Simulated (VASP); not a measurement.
# B2W (P6/mmm) in VASP: a series of runs

The runs below take B2W through relaxation of cell and atoms, relaxation of shape and atoms at fixed volume, with PBEsol.

Everything below comes from runs of VASP 6.6.1. Logs are shortened: lines on timing, memory, paths and dates and some standing lists are left out, and cuts for length are marked.

### Step 1. The cell of the first run

Symmetry: P6/mmm, No. 191, hexagonal system. Conventional cell: a = 3.020 Å, b = 3.020 Å, c = 3.050 Å, α = 90.00°, β = 90.00°, γ = 120.00°. B (site symmetry -6m2) has 3 B at 1.74 Å and 6 W at 2.32 Å within 2.4 Å. W (site symmetry 6/mmm) has 12 B at 2.32 Å and 8 W at 3.02 to 3.05 Å within 3.1 Å.

### Step 2. Relaxation of cell and atoms, PBEsol

File INCAR:

```
PREC     = Accurate       # precision mode
ENCUT    = 500            # plane-wave cutoff, eV
EDIFF    = 1E-7           # SCF threshold, eV
ISMEAR   = 0              # smearing method
SIGMA    = 0.1            # smearing width, eV
LREAL    = False          # projectors in reciprocal space
LASPH    = True           # aspherical terms in the spheres
NELM     = 120            # most SCF steps
ALGO     = Normal         # electronic algorithm
ISIF     = 3              # what is computed and relaxed
LWAVE    = False          # write WAVECAR
LCHARG   = False          # write CHGCAR
GGA      = PS             # functional
IBRION   = 2              # ionic algorithm
NSW      = 100            # ionic steps
EDIFFG   = -0.05          # ionic threshold
GGA_COMPAT= False        
NELMIN   = 4
```

File KPOINTS:

```
regular mesh
0
Gamma
  6 6 6
```

File POSCAR:

```
B2W
1.0
    3.0200014205      0.0000000000      0.0000000000
   -1.5100007103      2.6153979496      0.0000000000
    0.0000000000      0.0000000000      3.0500000000
B W
2 1
Direct
    0.3333333333      0.6666666667      0.5000000000
    0.6666666667      0.3333333333      0.5000000000
    0.0000000000      0.0000000000      0.0000000000
```

Potentials or basis: VASP PAW PBE potentials, release 64 (B, W_sv).

Launch:

```bash
$ cat potpaw_PBE.64/B/POTCAR potpaw_PBE.64/W_sv/POTCAR > POTCAR
$ mpirun -np 1 vasp_std > vasp.out
```

OUTCAR:

```text
PREC = Accurate
   ENCUT = 500
   EDIFF = 1E-7
   ISMEAR = 0
   LREAL = False
   LASPH = True
   NELM = 120
   ISIF = 3
   GGA = PS
   IBRION = 2
   NSW = 100
   EDIFFG = -0.05
   NELMIN = 4

 ion  position               nearest neighbor table
   1  0.333  0.667  0.500-   2 1.74   2 1.74   2 1.74   3 2.32   3 2.32   3 2.32   3 2.32   3 2.32
                             3 2.32
   2  0.667  0.333  0.500-   1 1.74   1 1.74   1 1.74   3 2.32   3 2.32   3 2.32   3 2.32   3 2.32
                             3 2.32
   3  0.000  0.000  0.000-   1 2.32   2 2.32   1 2.32   2 2.32   2 2.32   2 2.32   1 2.32   1 2.32
                             2 2.32   2 2.32   1 2.32   1 2.32

  LATTYP: Found a hexagonal cell.
 ALAT       =     3.0200014205
 C/A-ratio  =     1.0099332998

  Lattice vectors:

 A1 = (   3.0200014205,   0.0000000000,   0.0000000000)
 A2 = (  -1.5100007103,   2.6153979496,   0.0000000000)
 A3 = (   0.0000000000,   0.0000000000,   3.0500000000)

Analysis of symmetry for initial positions (statically):
=====================================================================
 Subroutine PRICEL returns:
 Original cell was already a primitive cell.

 Routine SETGRP: Setting up the symmetry group for a
 hexagonal supercell.

 Subroutine GETGRP returns: Found 24 space group operations
 (whereof 24 operations were pure point group operations)
 out of a pool of 24 trial point group operations.

The static configuration has the point symmetry D_6h.

Analysis of symmetry for dynamics (positions and initial velocities):
=====================================================================
 Subroutine PRICEL returns:
 Original cell was already a primitive cell.

 Routine SETGRP: Setting up the symmetry group for a
 hexagonal supercell.

 Subroutine GETGRP returns: Found 24 space group operations
 (whereof 24 operations were pure point group operations)
 out of a pool of 24 trial point group operations.

The dynamic configuration has the point symmetry D_6h.

 Subroutine INISYM returns: Found 24 space group operations
 (whereof 24 operations are pure point group operations),
 and found     1 'primitive' translations

----------------------------------------------------------------------------------------

                                     Primitive cell

  volume of cell :      24.0904

  direct lattice vectors                    reciprocal lattice vectors
     3.020001420  0.000000000  0.000000000     0.331125672  0.191175496  0.000000000
[... 120 lines left out ...]
 non-spin polarized calculation
 Gauss-broadening in eV      SIGMA  =   0.10
  energy-cutoff  :      500.00
  volume of cell :       24.09
 maximum number of plane-waves:       636
 NGX is ok and might be reduce to    24
   NGX = 11   NGY = 11   NGZ = 11

--------------------------------------- Ionic step        1  -------------------------------------------

 number of electron      19.9999997 magnetization

 Free energy of the ion-electron system (eV)
  ---------------------------------------------------
  ext. energy  EPLUGINS =         0.00000000
  ---------------------------------------------------
  free energy    TOTEN  =       -27.99812458 eV

  energy without entropy =      -27.98797903  energy(sigma->0) =      -27.99305181

------------------------ aborting loop because EDIFF is reached ----------------------------------------

  FORCE on cell =-STRESS in cart. coord.  units (eV):
  Direction    XX          YY          ZZ          XY          YZ          ZX
  --------------------------------------------------------------------------------------
  -------------------------------------------------------------------------------------
  Total        4.0134535      4.0134535      5.9816026     -0.0000000      0.0000000      0.0000000
  in kB      266.9218071    266.9218071    397.8170337     -0.0000000      0.0000000      0.0000000
  external PRESSURE =     310.5535493 kB  Pullay stress =       0.0000000 kB
[... 92 lines left out ...]
  FREE ENERGIE OF THE ION-ELECTRON SYSTEM (eV)
  ---------------------------------------------------
  free  energy   TOTEN  =       -28.1863205846 eV

  energy  without entropy=      -28.1768922032  energy(sigma->0) =      -28.18160639

[... ionic steps 4 to 8 ...]

--------------------------------------- Ionic step        9  -------------------------------------------

 number of electron      19.9999997 magnetization

------------------------ aborting loop because EDIFF is reached ----------------------------------------
[... 69 lines left out ...]
--------------------------------------- Ionic step       11  -------------------------------------------

 number of electron      19.9999997 magnetization

 Free energy of the ion-electron system (eV)
  ---------------------------------------------------
  ext. energy  EPLUGINS =         0.00000000
  ---------------------------------------------------
  free energy    TOTEN  =       -28.23646952 eV

  energy without entropy =      -28.22968598  energy(sigma->0) =      -28.23307775

 E-fermi :  12.1016     XC(G=0): -13.6942

 val. band max:       12.0674449298   @ k =   0.3333   0.0000   0.1667
 cond. band min:      12.1653774292   @ k =   0.5000   0.0000   0.1667
 fundamental gap:      0.0979324994
 Fermi energy:        12.1015523223

 k-point     1 :       0.0000    0.0000    0.0000
  band No.  band energies     occupation
      1     -62.9085      2.00000
      2     -27.2580      2.00000
      3     -26.8947      2.00000
      4     -26.8947      2.00000
      5      -3.7980      2.00000
      6       6.3527      2.00000
      7       7.2122      2.00000
      8       7.2122      2.00000
      9       7.6835      2.00000
     10      12.5914      0.00000
     11      12.5914      0.00000
     12      14.5046      0.00000
     13      14.5046      0.00000
     14      16.3536      0.00000
[... 377 lines left out ...]
      1     -62.8757      2.00000
      2     -27.3491      2.00000
      3     -27.3194      2.00000
      4     -26.9836      2.00000
      5      -0.4990      2.00000
      6       4.1328      2.00000
      7       4.1413      2.00000
      8       5.7428      2.00000
      9       7.3095      2.00000
     10      12.5418      0.00000
     11      12.9150      0.00000
     12      14.1140      0.00000
     13      15.6958      0.00000
     14      18.4967      0.00000

 [... further k-points ...]
[... 5 lines left out ...]
  --------------------------------------------------------------------------------------
  -------------------------------------------------------------------------------------
  Total        0.0283749      0.0283749     -0.0231000     -0.0000000     -0.0000000     -0.0000000
  in kB        1.7397547      1.7397547     -1.4163318     -0.0000000     -0.0000000     -0.0000000
  external PRESSURE =       0.6877259 kB  Pullay stress =       0.0000000 kB
[... 18 lines left out ...]
  FREE ENERGIE OF THE ION-ELECTRON SYSTEM (eV)
  ---------------------------------------------------
  free  energy   TOTEN  =       -28.2364695233 eV

  energy  without entropy=      -28.2296859792  energy(sigma->0) =      -28.23307775

 reached required accuracy - stopping structural energy minimisation
```

OSZICAR:

```text
N       E                     dE             d eps       ncg     rms          rms(c)
DAV:   1     0.118392145869E+03    0.11839E+03   -0.10615E+04   784   0.152E+03
DAV:   2    -0.270880472863E+02   -0.14548E+03   -0.14260E+03   856   0.386E+02
DAV:   3    -0.313960781888E+02   -0.43080E+01   -0.42005E+01  1024   0.590E+01
DAV:   4    -0.314212296656E+02   -0.25151E-01   -0.25143E-01   844   0.472E+00
[... 107 lines left out ...]
DAV:   4    -0.282364682723E+02    0.52117E-03   -0.11798E-03   862   0.364E-01    0.122E-01
DAV:   5    -0.282364699614E+02   -0.16891E-05   -0.90552E-05   958   0.103E-01    0.378E-02
DAV:   6    -0.282364697003E+02    0.26103E-06   -0.13237E-05   892   0.295E-02    0.311E-03
DAV:   7    -0.282364695506E+02    0.14975E-06   -0.31802E-07   802   0.605E-03    0.589E-04
DAV:   8    -0.282364695233E+02    0.27270E-07   -0.86077E-09   398   0.911E-04
  11 F= -.28236470E+02 E0= -.28233078E+02  d E =-.615494E-03
```

Wall time 3.1 min (1 thread of Intel Xeon 8259CL, shared host); peak memory 0.15 GiB.

Results:

```yaml
Free_energy: -28.2365 eV
Relaxed_volume: 8.71 Å³/atom
Relaxed_cell: a = 3.004 Å, b = 3.004 Å, c = 3.344 Å, α = 90.00°, β = 90.00°, γ = 120.00°
Space_group_after_relaxing_to_0.1_Å: P6/mmm (No. 191)
Energy_gained_by_relaxing: 79.4 meV/atom
Ionic_steps: 11
Pressure_after_relaxing: 0.1 GPa
Band_gap_on_the_k_mesh: zero (bands 10 and 11 overlap by 3.43 eV)
```

The path:
| step | energy change (eV) | largest force (eV/Å) | pressure (GPa) | volume (Å³) |
| --- | --- | --- | --- | --- |
| 1 | 0.0000 | 0.0000 | 31.06 | 24.09 |
| 2 | 0.2876 | 0.0000 | -36.15 | 29.93 |
| 3 | -0.1882 | 0.0000 | -2.12 | 26.18 |
| 4 | -0.1885 | 0.0000 | -1.17 | 26.10 |
| 5 | -0.2137 | 0.0000 | -0.67 | 26.09 |
| 6 | -0.2335 | 0.0000 | 0.86 | 26.04 |
| 7 | -0.1745 | 0.0000 | 5.73 | 25.86 |
| 8 | -0.2377 | 0.0000 | 1.54 | 26.01 |
| 9 | -0.2377 | 0.0000 | 1.64 | 26.01 |
| 10 | -0.2347 | 0.0000 | -3.59 | 26.43 |
| 11 | -0.2383 | 0.0000 | 0.07 | 26.13 |

Final structure:
```cif
data_structure
_symmetry_space_group_name_H-M 'P 1'
_symmetry_Int_Tables_number 1
_cell_length_a 3.0037
_cell_length_b 3.0037
_cell_length_c 3.3443
_cell_angle_alpha 90.000
_cell_angle_beta 90.000
_cell_angle_gamma 120.000
_cell_volume 26.13
loop_
_atom_site_label
_atom_site_type_symbol
_atom_site_fract_x
_atom_site_fract_y
_atom_site_fract_z
_atom_site_occupancy
B1 B 0.33333 0.66667 0.50000 1
B2 B 0.66667 0.33333 0.50000 1
W1 W 0.00000 0.00000 0.00000 1
```

Levels at points of the mesh, in eV from the Fermi level:
```
           k point  band 7  band 8  band 9  band 10  band 11  band 12  band 13  band 14
(0.00, 0.00, 0.00)   -4.89   -4.89   -4.42     0.49     0.49     2.40     2.40     4.25
(0.50, 0.00, 0.00)   -6.50   -5.54   -4.80    -0.59     1.16     2.24     2.87     5.09
(0.00, 0.00, 0.50)   -2.29   -2.29   -2.17    -2.17    -2.17    -2.17    -0.86     4.61
(0.50, 0.00, 0.50)   -7.21   -6.90   -4.56     0.85     2.54     3.54     4.46     4.59
```

Caveat: the k points lie up to 0.40 Å⁻¹ apart in the final cell, too coarse for converged energies and pressures of a metal; the PAW data sets were made with another functional, which shifts forces and pressure a little; spin-orbit coupling is left out, which moves the levels of the heavy elements. Zero-point motion and thermal expansion aren't in these numbers.

(Continued in part 2 of 2.)
